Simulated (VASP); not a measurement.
# Fe2B (P4/mmm) in VASP: further runs, part 2 of 2

VASP 6.6.1.

**3. Single point, PBEsol, collinear spin**

This run uses another cell than the first one, of 9.64 Å³/atom.

Contents of INCAR:

```
PREC = Accurate
ENCUT = 520
EDIFF = 1E-6
ISMEAR = 0
SIGMA = 0.1
LREAL = F
LASPH = T
NELM = 150
ALGO = Fast
ISIF = 2
LWAVE = F
LCHARG = F
ISPIN = 2
MAGMOM = 2.04 2.04 2.04 2.04 -0.12 -0.12
LORBIT = 11
LMAXMIX = 4
GGA = PS
NBANDS = 32
```

Contents of KPOINTS:

```
regular mesh
0
Gamma
  10 10 10
```

Contents of POSCAR:

```
Fe2B
1.0
   -2.4297719881      2.4297719881      2.4499108588
    2.4297719881     -2.4297719881      2.4499108588
    2.4297719881      2.4297719881     -2.4499108588
Fe B
4 2
Direct
    0.4999919212      0.4999919212      0.5000000000
    0.5000080788      1.0000080788      0.0000000000
   -0.0000080788     -0.0000080788      0.5000000000
    1.0000080788      0.5000080788      0.0000000000
    0.0000000000      0.0000000000      0.0000000000
    0.5000000000      0.5000000000      0.0000000000
```

Potentials or basis: VASP PAW PBE potentials, release 64 (Fe, B).

On the command line:

```sh
$ cat potpaw_PBE.64/Fe/POTCAR potpaw_PBE.64/B/POTCAR > POTCAR
$ mpirun -np 1 vasp_std > vasp.out
```

OUTCAR:

```text
PREC = Accurate
   ENCUT = 520
   EDIFF = 1E-6
   ISMEAR = 0
   LREAL = F
   LASPH = T
   NELM = 150
   ISIF = 2
   ISPIN = 2
   LORBIT = 11
   GGA = PS

 ion  position               nearest neighbor table
   1  0.500  0.500  0.500-   6 2.11   5 2.11   5 2.11   6 2.11   2 2.43   4 2.43   2 2.43   4 2.43
                             3 2.45   3 2.45
   2  0.500  0.000  0.000-   5 2.11   6 2.11   6 2.11   5 2.11   1 2.43   1 2.43   3 2.43   3 2.43
                             4 2.45   4 2.45
   3  1.000  1.000  0.500-   5 2.11   6 2.11   5 2.11   6 2.11   2 2.43   4 2.43   4 2.43   2 2.43
                             1 2.45   1 2.45
   4  0.000  0.500  0.000-   5 2.11   6 2.11   5 2.11   6 2.11   1 2.43   3 2.43   3 2.43   1 2.43
[... 1909 lines left out ...]
      1.21489      1.21489      1.22492         0.000000      0.000000      0.000096
     -1.21489      1.21489      1.22500         0.000000      0.000000     -0.000096
      1.21489      1.21489      3.67483         0.000000      0.000000      0.000096
      1.21489     -1.21489      1.22500        -0.000000     -0.000000     -0.000096
      0.00000      0.00000      0.00000        -0.000000     -0.000000     -0.000000
      0.00000      0.00000      2.44991        -0.000000     -0.000000     -0.000000
 -----------------------------------------------------------------------------------
    total drift:                               -0.000000     -0.000000     -0.000000

  FREE ENERGIE OF THE ION-ELECTRON SYSTEM (eV)
  ---------------------------------------------------
  free  energy   TOTEN  =       -49.4613147011 eV

  energy  without entropy=      -49.4380217118  energy(sigma->0) =      -49.44966821

 total charge

# of ion       s       p       d       tot
------------------------------------------
    1        0.500   0.647   6.378   7.525
    2        0.500   0.647   6.378   7.525
    3        0.500   0.647   6.378   7.525
    4        0.500   0.647   6.378   7.525
    5        0.713   1.179   0.000   1.892
    6        0.713   1.179   0.000   1.892
--------------------------------------------------
tot          3.428   4.944  25.514  33.886

 magnetization (x)

# of ion       s       p       d       tot
------------------------------------------
    1        0.012   0.016   1.902   1.930
    2        0.012   0.016   1.902   1.930
    3        0.012   0.016   1.902   1.930
    4        0.012   0.016   1.902   1.930
    5       -0.021  -0.092   0.000  -0.113
    6       -0.021  -0.092   0.000  -0.113
--------------------------------------------------
tot          0.008  -0.122   7.609   7.495
```

OSZICAR:

```text
N       E                     dE             d eps       ncg     rms          rms(c)
DAV:   1     0.275812840500E+03    0.27581E+03   -0.16080E+04 13064   0.147E+03
DAV:   2    -0.369411379460E+02   -0.31275E+03   -0.29198E+03 13080   0.324E+02
DAV:   3    -0.595687394724E+02   -0.22628E+02   -0.20696E+02 15464   0.109E+02
DAV:   4    -0.602337018328E+02   -0.66496E+00   -0.66068E+00 15320   0.186E+01
DAV:   5    -0.602459297729E+02   -0.12228E-01   -0.12221E-01 15744   0.215E+00    0.339E+01
RMM:   6    -0.547076435104E+02    0.55383E+01   -0.75245E+01 14217   0.858E+01    0.259E+01
RMM:   7    -0.495079289383E+02    0.51997E+01   -0.17776E+01 13104   0.472E+01    0.995E+00
RMM:   8    -0.494970597153E+02    0.10869E-01   -0.55573E-01 14401   0.348E+00    0.314E+00
RMM:   9    -0.494714685148E+02    0.25591E-01   -0.89050E-02 14748   0.175E+00    0.111E+00
RMM:  10    -0.494613577591E+02    0.10111E-01   -0.20248E-02 14296   0.119E+00    0.463E-01
RMM:  11    -0.494610522640E+02    0.30550E-03   -0.94667E-03 14657   0.687E-01    0.207E-01
RMM:  12    -0.494612837474E+02   -0.23148E-03   -0.23840E-03 15141   0.332E-01    0.860E-02
RMM:  13    -0.494613181130E+02   -0.34366E-04   -0.51102E-04 15319   0.110E-01    0.610E-02
RMM:  14    -0.494613274172E+02   -0.93042E-05   -0.25401E-04 14181   0.158E-01    0.585E-02
RMM:  15    -0.494613179498E+02    0.94674E-05   -0.31045E-05 14644   0.440E-02    0.191E-02
RMM:  16    -0.494613148405E+02    0.31093E-05   -0.11153E-05 13956   0.235E-02    0.576E-03
RMM:  17    -0.494613147011E+02    0.13934E-06   -0.31646E-06 10076   0.967E-03
   1 F= -.49461315E+02 E0= -.49449668E+02  d E =-.232930E-01  mag=     7.5982
```

It took 2.3 min on 1 thread of Intel Xeon 6975P-C (Granite Rapids), shared host; peak memory 0.39 GiB.

Results:

```yaml
Free_energy: -49.4613 eV
Pressure: 2.5 GPa
Net_moment: 7.60 μB per cell
Site_moments: Fe +1.93; B -0.11 μB
Valence_electrons_inside_the_program's_atomic_spheres: Fe 7.53; B 1.89
```

Stress tensor (GPa, compression positive):
```
2.49 0.00 0.00
0.00 2.49 0.00
0.00 0.00 2.38
```

Levels at points of the mesh, in eV from the Fermi level:
Spin up:
```
           k point  band 19  band 20  band 21  band 22  band 23  band 24  band 25  band 26  band 27  band 28
(0.00, 0.00, 0.00)    -1.05    -1.05    -0.90    -0.90    -0.85     0.33     0.33     0.36     4.31     4.68
(0.50, 0.00, 0.00)    -1.46    -1.46    -1.24    -1.24     0.64     0.64     2.08     2.08     4.29     4.29
(0.50, 0.50, 0.00)    -1.52    -1.42    -1.32    -1.15     0.43     0.95     1.35     2.24     3.88     7.04
(0.50, 0.50, 0.50)    -0.82    -0.75    -0.73     0.39     0.42     1.65     1.79     1.79     7.25     7.25
```
Spin down:
```csv
k point,band 13,band 14,band 15,band 16,band 17,band 18
"(0.00, 0.00, 0.00)",-0.98,-0.98,-0.13,0.12,0.12,0.30
"(0.50, 0.00, 0.00)",-0.67,-0.67,-0.04,-0.04,0.18,0.18
"(0.50, 0.50, 0.00)",-0.86,-0.73,-0.59,-0.47,-0.02,0.35
"(0.50, 0.50, 0.50)",-1.34,-0.18,-0.18,0.04,0.04,0.42
```

Caveat: the PAW data sets were made with another functional, which shifts forces and pressure a little.
